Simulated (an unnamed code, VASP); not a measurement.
# Al9Ga4P11O48 (Al_P2): VASP beside the unnamed code, part 2 of 3

Wanted: the spread between two codes on one cell, functional and k mesh. Of the first pair: The structure shown is the start of the unnamed-code relaxation below; VASP solves that cell, so the two are compared at the walk's first step.

VASP 6.6.1 and the unnamed code.

So far: The starting structure; the unnamed code: relaxation, PBEsol.

## 3. VASP: single point, PBEsol, start cell, pair 1

Level of this step: PBEsol, spin-polarised from a ferromagnetic start; plane waves and PAW (Al, Ga_d, P, O) (VASP).

The same cell, functional and mesh now go to VASP, with its own data sets.

Lines of VASP's logs that name or quote its potential files are left out.

The input, INCAR:

```
SYSTEM = Al9Ga4P11O48
PREC = Accurate
ENCUT = 520
EDIFF = 1E-06
NELM = 200
ISMEAR = 0
SIGMA = 0.01
LREAL = Auto
ALGO = Normal
GGA = PS
NELECT = 423
NBANDS = 264
ISPIN = 2
MAGMOM = -0 -0 0 0 -0 -0 -0 -0 -0 0 0 0 0 -0 0 -0 -0 -0 -0 -0 -0 -0 -0 0 0 0 0 0 0 0 0 0 0 0 0 0 0 0 0 0 0 0 0 0 -0 0 0 -0 0 -0 0.25 0 -0 0.25 0.11 0.01 0 0.11 0.01 0 0 0 0 0 0 0 0 0 0 0 0 0
LORBIT = 11
LWAVE = .FALSE.
LCHARG = .FALSE.
ISIF = 2
ISYM = 0
NUPDOWN = 1
LASPH = .TRUE.
GGA_COMPAT = .FALSE.
NCORE = 2
```

The input, POSCAR:

```
Al9Ga4P11O48
1.0
    8.5754128112     -4.9779479945     -0.0427180058
    8.5754128112      4.9779479945     -0.0427180058
   -0.0838676572      0.0000000000     11.0343038487
Al Ga P O
9 4 11 48
Direct
    0.2741147245      0.4994505459      0.1683787388
    0.9961405846      0.2367559951      0.8340320335
    0.2673708762      0.0061465734      0.1672617640
    0.0003937580      0.7302238012      0.8281401936
    0.7745196166      0.4976133489      0.1673747623
    0.4936550586      0.2345378477      0.8329644602
    0.7384956745      0.2605752537      0.0015934234
    0.7667717482      0.0003617739      0.1715374568
    0.5007239790      0.7289806826      0.8367243333
    0.2333082488      0.2715910915      0.4992540869
    0.2344548017      0.7702697606      0.5024092055
    0.7283709884      0.2672386097      0.5014364778
    0.7377468683      0.7621733991      0.5022612825
    0.2391407054      0.2660925740      0.0003331029
    0.2642224924      0.0005371342      0.6683517243
    0.5002310817      0.2342499984      0.3300493277
    0.2299400699      0.7709491369      0.9989999361
    0.2650340383      0.5008615322      0.6644836532
    0.4957723596      0.7337782611      0.3284358488
    0.7727253583      0.0022749631      0.6691695797
    0.9929442104      0.2321905818      0.3309928171
    0.7360768969      0.7657971752      0.0042466716
    0.7711556856      0.4996522465      0.6711481288
    0.9938742562      0.7374547433      0.3333571354
    0.2049658550      0.4512215414      0.5605594247
    0.4445764576      0.3487683052      0.2309095473
    0.3538467585      0.2105883313      0.8996423950
    0.0481084821      0.2879886498      0.4445176122
    0.1505646588      0.0562171484      0.7707543152
    0.2989655390      0.1425324061      0.1000878648
    0.2125264911      0.4195722459      0.0471529518
    0.4225236193      0.3672323627      0.7205944217
    0.3698076027      0.1963578196      0.3758804828
    0.0737946815      0.2961774788      0.9478863022
    0.1311454230      0.0743489276      0.2833736819
    0.3057598807      0.1295690083      0.6261285240
    0.2098452276      0.9541462939      0.5546691917
    0.4416622377      0.8534158363      0.2360398253
    0.3593381243      0.7009194349      0.8971188599
    0.0450277210      0.7936482378      0.4467820201
    0.1484533235      0.5570005808      0.7645312926
    0.2941263004      0.6415764951      0.0997969942
    0.2117506349      0.9170314060      0.0530356356
    0.4196862064      0.8663734764      0.7200115217
    0.3659836029      0.6955959255      0.3724640554
    0.0820514310      0.7917685683      0.9466368691
    0.1358766951      0.5805314007      0.2833769641
    0.3026872236      0.6348060006      0.6252160477
    0.7091574252      0.4548972358      0.5585139016
    0.9378590168      0.3575202903      0.2353029295
    0.8540248779      0.2069930078      0.8931019757
    0.5448497206      0.2914649923      0.4411224091
    0.6429249017      0.0582036464      0.7656197373
    0.7896170232      0.1467724207      0.0997527986
    0.7094645022      0.4175570733      0.0534921027
    0.9251798133      0.3639999852      0.7186794291
    0.8667805478      0.2012701801      0.3765205358
    0.5841720559      0.2893555971      0.9496417267
    0.6324931078      0.0772410234      0.2794540978
    0.8026398848      0.1333177055      0.6241108036
    0.7021692726      0.9519436779      0.5561784858
    0.9420817056      0.8558773096      0.2351773396
    0.8499229914      0.7050156921      0.8963301188
    0.5512854045      0.7874622391      0.4411079934
    0.6458142656      0.5643210478      0.7705934768
    0.7932334801      0.6510220708      0.1033599158
    0.7115344599      0.9162774587      0.0485548419
    0.9163319018      0.8706208980      0.7189414184
    0.8693207586      0.6958675604      0.3756151526
    0.5790046246      0.7865206535      0.9480169896
    0.6372083579      0.5767728129      0.2822623790
    0.8042377657      0.6282965945      0.6250503073
```

The input, KPOINTS:

```
Points of the shifted mesh
1
Reciprocal
 0.2500000000  0.2500000000  0.2500000000 1
```

Potentials, in the order of the species: Al, Ga_d, P and O (PBE family, release 64).

Command:

```
mpirun -np 8 vasp_std
```

Numbers of over 12 decimals in the logs are rounded to 6 here.

The log of the run:

```text
[banner, memory and clock lines left out]
running    8 mpi-ranks, on    1 nodes
[...]
|                                                                             |
|               ----> ADVICE to this user running VASP <----                  |
|                                                                             |
|     You enforced a specific xc type in the INCAR file but a different       |
|     [... a line on the potential file left out ...]
|     I HOPE YOU KNOW WHAT YOU ARE DOING!                                     |
|                                                                             |

 LDA part: xc-table for (Slater+PW92), standard interpolation
 POSCAR, INCAR and KPOINTS ok, starting setup
[...]
entering main loop
       N       E                     dE             d eps       ncg     rms          rms(c)
DAV:   1     0.542398869578E+04    0.54240E+04   -0.18446E+05  1056   0.174E+03
DAV:   2     0.287747153320E+03   -0.51362E+04   -0.48476E+04  1264   0.468E+02
DAV:   3    -0.540570914044E+03   -0.82832E+03   -0.81116E+03  1272   0.206E+02
DAV:   4    -0.603091642525E+03   -0.62521E+02   -0.62016E+02  1552   0.578E+01
DAV:   5    -0.604762340561E+03   -0.16707E+01   -0.16642E+01  1416   0.937E+00BRMIX: very serious problems
 the old and the new charge density differ
 old charge density:   422.00000 new  423.00000
    0.805E+01
DAV:   6    -0.530423412080E+03    0.74339E+02   -0.28219E+02  1640   0.560E+01    0.422E+01
DAV:   7    -0.531419968291E+03   -0.99656E+00   -0.35895E+01  1416   0.131E+01    0.154E+01
DAV:   8    -0.531083899155E+03    0.33607E+00   -0.78587E+00  1368   0.709E+00    0.107E+01
DAV:   9    -0.531223295294E+03   -0.13940E+00   -0.29198E+00  1448   0.379E+00    0.599E+00
[...]
DAV:  28    -0.531253921165E+03   -0.47216E-06   -0.21730E-05  1120   0.100E-02    0.202E-02
DAV:  29    -0.531253920875E+03    0.29003E-06   -0.13916E-05   920   0.843E-03    0.175E-02
DAV:  30    -0.531253920828E+03    0.46242E-07   -0.36267E-06   872   0.491E-03
   1 F= -.53125392E+03 E0= -.53125392E+03  d E =-.748293E-07  mag=     1.0000
```

From OUTCAR (step 3):

```text
  Total       23.9023443     30.0132492     45.7178666      9.7078672     -8.4269762     -3.0838441
  in kB       40.6524944     51.0457648     77.7557754     16.5108917    -14.3323850     -5.2449229
  external PRESSURE =      56.4846782 kB  Pullay stress =       0.0000000 kB

 POSITION                                       TOTAL-FORCE (eV/Angst)
 -----------------------------------------------------------------------------------
      6.61952      1.12171      1.82490        -0.448085      0.199302     -0.523014
     10.50265     -3.78018      9.15030        -1.816629     -1.306930      0.832380
      2.33150     -1.30036      1.83393        -0.742691     -0.903488      0.300118
      6.19589      3.63306      9.10674        -0.956045     -0.023829      1.602317
     10.89503     -1.37842      1.79252        -1.386521      1.367445     -2.168101
      6.17470     -1.28987      9.16008         2.105801     -2.128942      1.453313
      8.56731     -2.37906     -0.02510         3.379162      0.893347     -3.734398
      6.56410     -3.81515      1.86003         2.085900     -0.289085     -2.985521
     10.47505      1.13625      9.18014        -0.010298      0.317627     -0.770808
      4.28785      0.19057      5.48735        -1.749199     -0.765143      0.053441
      8.57379      2.66726      5.50082        -0.462733      0.141506     -0.990283
      8.49571     -2.29549      5.49047         1.018329      0.731342     -0.127334
     12.82031      0.12159      5.47803        -0.389457      1.233013     -0.222658
      4.33256      0.13417     -0.01791        -3.093680      1.947014     -0.934687
[...]
-----------------------------------------------------------------------------------
    total drift:                                0.001398      0.018756     -0.023905

  FREE ENERGIE OF THE ION-ELECTRON SYSTEM (eV)
  ---------------------------------------------------
  free  energy   TOTEN  =      -531.2539208283 eV

  energy  without entropy=     -531.2539207535  energy(sigma->0) =     -531.25392079

 magnetization (x)
# of ion       s       p       d       tot
------------------------------------------
    1       -0.000  -0.000   0.000  -0.000
    2       -0.001  -0.000   0.000  -0.001
    3       -0.000   0.000   0.000   0.000
    4       -0.000   0.000   0.000   0.000
    5       -0.001  -0.000   0.000  -0.001
    6       -0.001  -0.001   0.000  -0.002
    7       -0.003  -0.006   0.000  -0.008
    8       -0.001  -0.000   0.000  -0.001
    9       -0.000  -0.000   0.000  -0.000
   10        0.000  -0.000   0.000   0.000
   11       -0.000   0.000  -0.000  -0.000
   12       -0.000  -0.000   0.000  -0.000
   13        0.000  -0.000   0.000   0.000
[...]
--------------------------------------------------
tot          0.004   0.791   0.000   0.795

[... 3 further parts left out ...]
[key lines of the parts left out:]
E-fermi :   2.4571
```

The run ends at a pressure of 5.65 GPa, with forces up to 15 eV/Å.

## 4. Comparison

Known differences besides the potentials themselves: VASP starts from the moments at which the unnamed code ended; fixed occupations in the unnamed code, narrow Gaussian smearing in VASP; the cutoff is 420 eV in the unnamed code and 520 eV in VASP (PREC = Accurate, projectors in real space); the unnamed code makes its cores anew for this functional, VASP keeps those of its PBE data sets. Total energies have different zeros and are not compared.

Forces on 7 of the 72 atoms, those with the largest forces and the largest differences (eV/Å; atoms numbered as in POSCAR):

```csv
atom,"unnamed code x, y, z","VASP x, y, z"
Al7,"3.298, 0.905, -3.671","3.379, 0.893, -3.734"
P18,"4.571, -2.307, 1.853","4.501, -2.283, 1.837"
P19,"-2.049, -4.058, 3.510","-1.990, -3.988, 3.402"
O51,"2.806, -4.034, -5.287","2.877, -4.180, -5.486"
O54,"-6.215, -8.076, 10.245","-6.355, -8.291, 10.519"
O55,"7.238, 4.780, 3.626","7.460, 4.971, 3.728"
O58,"-8.279, 5.989, -4.463","-8.532, 6.203, -4.585"
```

The forces differ by 56 meV/Å r.m.s., which is 2.7 % of the r.m.s. force of 2.119 eV/Å (both taken over all components). Moments aren't recorded for both runs of this pair, so they may hold unlike magnetic states. The cell carries a charge of -1 e against a uniform background, so its pressure also hangs on how the neutralising background is counted, and in a defect's cell a gap may be the spacing between its levels.

## 5. The unnamed code: relaxation, PBEsol

This run makes the geometry at which the two programs are then compared.

The structure compared here is the end of the unnamed-code relaxation.

This is the run of step 2 again, met here at its other cell.

## 6. VASP: single point, PBEsol, relaxed atoms in a fixed cell, pair 2

The same cell, functional and mesh now go to VASP, with its own data sets.

INCAR is that of step 3.

The input, POSCAR:

```
Al9Ga4P11O48
1.0
    8.5754128200     -4.9779480000     -0.0427180000
    8.5754128200      4.9779480000     -0.0427180000
   -0.0838676600      0.0000000000     11.0343038500
Al Ga P O
9 4 11 48
Direct
    0.2708845038      0.4914210736      0.1603912510
    0.9954040796      0.2234723478      0.8316296690
    0.2676774456      0.0003292624      0.1686866206
    0.9997169606      0.7326210304      0.8317523753
    0.7697814418      0.5104434470      0.1650679103
    0.4895056686      0.2305374353      0.8353014162
    0.7161923142      0.2838906943      0.0001714758
    0.7764775640      0.0046704291      0.1688356551
    0.5088060928      0.7289346309      0.8400906630
    0.2352184908      0.2620499120      0.4998354409
    0.2398854273      0.7603144009      0.5001654046
    0.7307400893      0.2694159348      0.5001861506
    0.7380084725      0.7648644382      0.5008040461
    0.2280002666      0.2604699254      0.9963157672
    0.2754690259      0.9963793988      0.6694028905
    0.4997283649      0.2278633737      0.3317694077
    0.2389860386      0.7611082200      0.0002199376
    0.2658072258      0.4979491853      0.6645514456
    0.5022712079      0.7341920101      0.3357899280
    0.7643068825      0.0052129026      0.6688817518
    0.9950217468      0.2356068443      0.3315799478
    0.7397465213      0.7719235375      0.0041941815
    0.7723697859      0.5002776534      0.6687340130
    0.0036166006      0.7247816966      0.3311631393
    0.2012977207      0.4510742231      0.5535982233
    0.4392821257      0.3477724950      0.2295778441
    0.3400037506      0.1994174522      0.8886779474
    0.0496768689      0.2904492233      0.4440539670
    0.1511530442      0.0564781757      0.7679323976
    0.2943877789      0.1425785868      0.1006411548
    0.2028527054      0.4171692576      0.0453626128
    0.4149641198      0.3591792767      0.7109946419
    0.3715518742      0.1933670238      0.3733294475
    0.0701563936      0.2841598577      0.9531918182
    0.1280415469      0.0819086154      0.2825063549
    0.3076329026      0.1252484055      0.6257442658
    0.2162930742      0.9427188130      0.5590465253
    0.4392522786      0.8576830013      0.2357444460
    0.3601281537      0.7050566251      0.8991409776
    0.0573491296      0.7840782824      0.4414021638
    0.1424191758      0.5611421308      0.7646625406
    0.2948745513      0.6400224836      0.1013369541
    0.2119728454      0.9158411879      0.0536231975
    0.4277095982      0.8646355259      0.7211289123
    0.3760305321      0.6954479064      0.3742818374
    0.0841739910      0.7883641173      0.9468251706
    0.1353708214      0.5725178908      0.2794764177
    0.3047497428      0.6240117516      0.6259329235
    0.7060058119      0.4528710359      0.5593205283
    0.9393249672      0.3603304190      0.2335756953
    0.8492530659      0.1943002329      0.8827461822
    0.5471688344      0.2944985697      0.4409889003
    0.6396292781      0.0609226259      0.7669120706
    0.8054970241      0.1509573336      0.1177493460
    0.6951849529      0.4606049971      0.0448649989
    0.9251157490      0.3643214920      0.7151908994
    0.8655180116      0.2035123357      0.3733145944
    0.5393870556      0.3053734090      0.9552908829
    0.6357285973      0.0751150029      0.2853751715
    0.7963733190      0.1347229679      0.6271028906
    0.7093843175      0.9505389853      0.5564629000
    0.9434596000      0.8489588342      0.2325349411
    0.8576340991      0.7057289168      0.8998648464
    0.5491473589      0.7984812737      0.4468772702
    0.6523186758      0.5604967497      0.7708228342
    0.8010231013      0.6599207722      0.1118299819
    0.7157978790      0.9298598114      0.0473354572
    0.9180215401      0.8722153711      0.7179192833
    0.8748378026      0.6925402284      0.3749311713
    0.5831432111      0.7967963072      0.9551712170
    0.6409531876      0.5849804798      0.2892899038
    0.8067115223      0.6286358474      0.6273985751
```

KPOINTS is that of step 3.

Command:

```
mpirun -np 8 vasp_std
```

The log of the run:

```text
[banner, memory and clock lines left out]
running    8 mpi-ranks, on    1 nodes
[...]
[... a notice as in an earlier step ...]

 LDA part: xc-table for (Slater+PW92), standard interpolation
 POSCAR, INCAR and KPOINTS ok, starting setup
[...]
entering main loop
       N       E                     dE             d eps       ncg     rms          rms(c)
DAV:   1     0.541065076573E+04    0.54107E+04   -0.18404E+05  1056   0.174E+03
DAV:   2     0.275959742371E+03   -0.51347E+04   -0.48579E+04  1264   0.467E+02
DAV:   3    -0.545751325138E+03   -0.82171E+03   -0.80538E+03  1296   0.206E+02
DAV:   4    -0.604358216906E+03   -0.58607E+02   -0.58127E+02  1528   0.559E+01
DAV:   5    -0.606004625476E+03   -0.16464E+01   -0.16404E+01  1448   0.965E+00BRMIX: very serious problems
 the old and the new charge density differ
 old charge density:   422.00000 new  423.00000
    0.788E+01
DAV:   6    -0.537470049660E+03    0.68535E+02   -0.27164E+02  1680   0.522E+01    0.405E+01
DAV:   7    -0.538122375615E+03   -0.65233E+00   -0.26801E+01  1296   0.106E+01    0.136E+01
DAV:   8    -0.537839397976E+03    0.28298E+00   -0.40139E+00  1456   0.544E+00    0.679E+00
DAV:   9    -0.538046173789E+03   -0.20678E+00   -0.85143E-01  1512   0.244E+00    0.356E+00
[...]
DAV:  21    -0.538040980503E+03    0.27103E-05   -0.24250E-05  1488   0.207E-02    0.141E-02
DAV:  22    -0.538040980646E+03   -0.14309E-06   -0.19818E-05  1280   0.101E-02    0.740E-03
DAV:  23    -0.538040980377E+03    0.26985E-06   -0.12183E-06   864   0.495E-03
   1 F= -.53804098E+03 E0= -.53804098E+03  d E =-.302842E-22  mag=     1.0000
```

Hardware: 8 MPI ranks of Intel Xeon 6975P-C (Granite Rapids), shared host.

OUTCAR, selected parts (step 6):

```text
  Total       11.7581826      7.1910811      8.5389575      0.0026244      0.0068089      0.7016028
  in kB       19.9980154     12.2304064     14.5228400      0.0044636      0.0115804      1.1932681
  external PRESSURE =      15.5837539 kB  Pullay stress =       0.0000000 kB

 POSITION                                       TOTAL-FORCE (eV/Angst)
 -----------------------------------------------------------------------------------
      6.52363      1.09782      1.73724         0.007254     -0.000632      0.014211
     10.38262     -3.84264      9.12439         0.054400     -0.044041     -0.026049
      2.28412     -1.33085      1.84989         0.003268     -0.014400      0.015942
     14.78576     -1.32959      9.10381        -0.000987     -0.015201     -0.013900
     10.96461     -1.29097      1.76672         0.063090     -0.013903      0.078669
      6.10461     -1.28913      9.18621        -0.068560     -0.010909     -0.079266
      8.57611     -2.15197     -0.04083         0.005094      0.012785      0.004272
      6.68451     -3.84202      1.82961        -0.047468     -0.035575      0.031749
     10.54368      1.09579      9.21694        -0.009272     -0.003430     -0.008794
      4.22236      0.13357      5.49409        -0.003413      0.017781     -0.001984
      8.53518      2.59067      5.47625        -0.002465      0.015730     -0.000960
      8.53480     -2.29645      5.47648        -0.002931      0.017997     -0.001135
     12.84575      0.13369      5.46182         0.001928      0.019084     -0.002205
      4.10527      0.16163     10.97278         0.009502      0.011541      0.005374
[...]
-----------------------------------------------------------------------------------
    total drift:                               -0.004991      0.009848     -0.005644

  FREE ENERGIE OF THE ION-ELECTRON SYSTEM (eV)
  ---------------------------------------------------
  free  energy   TOTEN  =      -538.0409803765 eV

  energy  without entropy=     -538.0409803765  energy(sigma->0) =     -538.04098038

 magnetization (x)
# of ion       s       p       d       tot
------------------------------------------
    1       -0.000  -0.000   0.000  -0.000
    2       -0.001  -0.001   0.000  -0.002
    3        0.000   0.000   0.000   0.000
    4        0.000   0.000   0.000   0.000
    5       -0.001  -0.001   0.000  -0.001
    6       -0.001  -0.001   0.000  -0.001
    7       -0.003  -0.005   0.000  -0.008
    8       -0.001  -0.001   0.000  -0.002
    9       -0.000  -0.000   0.000  -0.000
   10        0.000   0.000   0.000   0.000
   11       -0.000   0.000   0.000   0.000
   12       -0.000   0.000   0.000   0.000
   13        0.000   0.000   0.000   0.000
[...]
--------------------------------------------------
tot          0.004   0.794   0.000   0.798

[... 1 part as in an earlier step ...]

[... 2 further parts left out ...]
[key lines of the parts left out:]
E-fermi :   1.5851
```

The run ends at a pressure of 1.56 GPa, with forces up to 0.11 eV/Å.

## 7. Comparison

What differs besides the data sets and the points named for the pairs above, as far as they apply: site moments are counted in spheres of each program's own size. Total energies have different zeros and are not compared.

Both answers:

```csv
quantity,unnamed code,VASP,difference
"total moment, fixed by the input (μB)",1.00,1.00,0.00
moment on O51 (μB),0.25,0.26,-0.01
moment on O54 (μB),0.25,0.26,-0.01
moment on O55 (μB),0.11,0.12,-0.01
moment on O58 (μB),0.11,0.12,-0.01
```

Forces on 7 of the 72 atoms, those with the largest forces and the largest differences (eV/Å; atoms numbered as in POSCAR):

```csv
atom,"unnamed code x, y, z","VASP x, y, z"
Al2,"0.018, -0.017, -0.008","0.054, -0.044, -0.026"
Al5,"0.010, 0.010, 0.008","0.063, -0.014, 0.079"
Al6,"-0.015, 0.013, -0.009","-0.069, -0.011, -0.079"
Al8,"-0.011, -0.009, 0.014","-0.047, -0.036, 0.032"
O42,"0.005, 0.000, -0.006","0.004, 0.030, -0.037"
O55,"-0.002, 0.003, -0.002","-0.014, 0.026, -0.042"
O58,"-0.003, 0.004, 0.009","0.009, 0.026, 0.049"
```

The forces differ by 20 meV/Å r.m.s., where the r.m.s. force is 0.006 eV/Å in the unnamed code and 0.021 eV/Å in VASP: the atoms lie near their places of rest in the unnamed code, so a percentage would say little (all taken over all components). The cell carries a charge of -1 e against a uniform background, so its pressure also hangs on how the neutralising background is counted, and in a defect's cell a gap may be the spacing between its levels.

(Continued in part 3 of 3.)

[Lines on the potential files, build, host, timing and source positions are cut from VASP's logs without a mark.]

[Logs are printed without paths, hosts, clocks, repeated set-up lines and the standing remarks that a program may print on its own settings, such as how far it seeks lower states.]

[Hosts, paths, dates, database ids (printed as entryN), source tags and the programs' standing remarks are cut or masked in the printed files.]

[VASP runs that did not converge can be left out without a line of their own.]
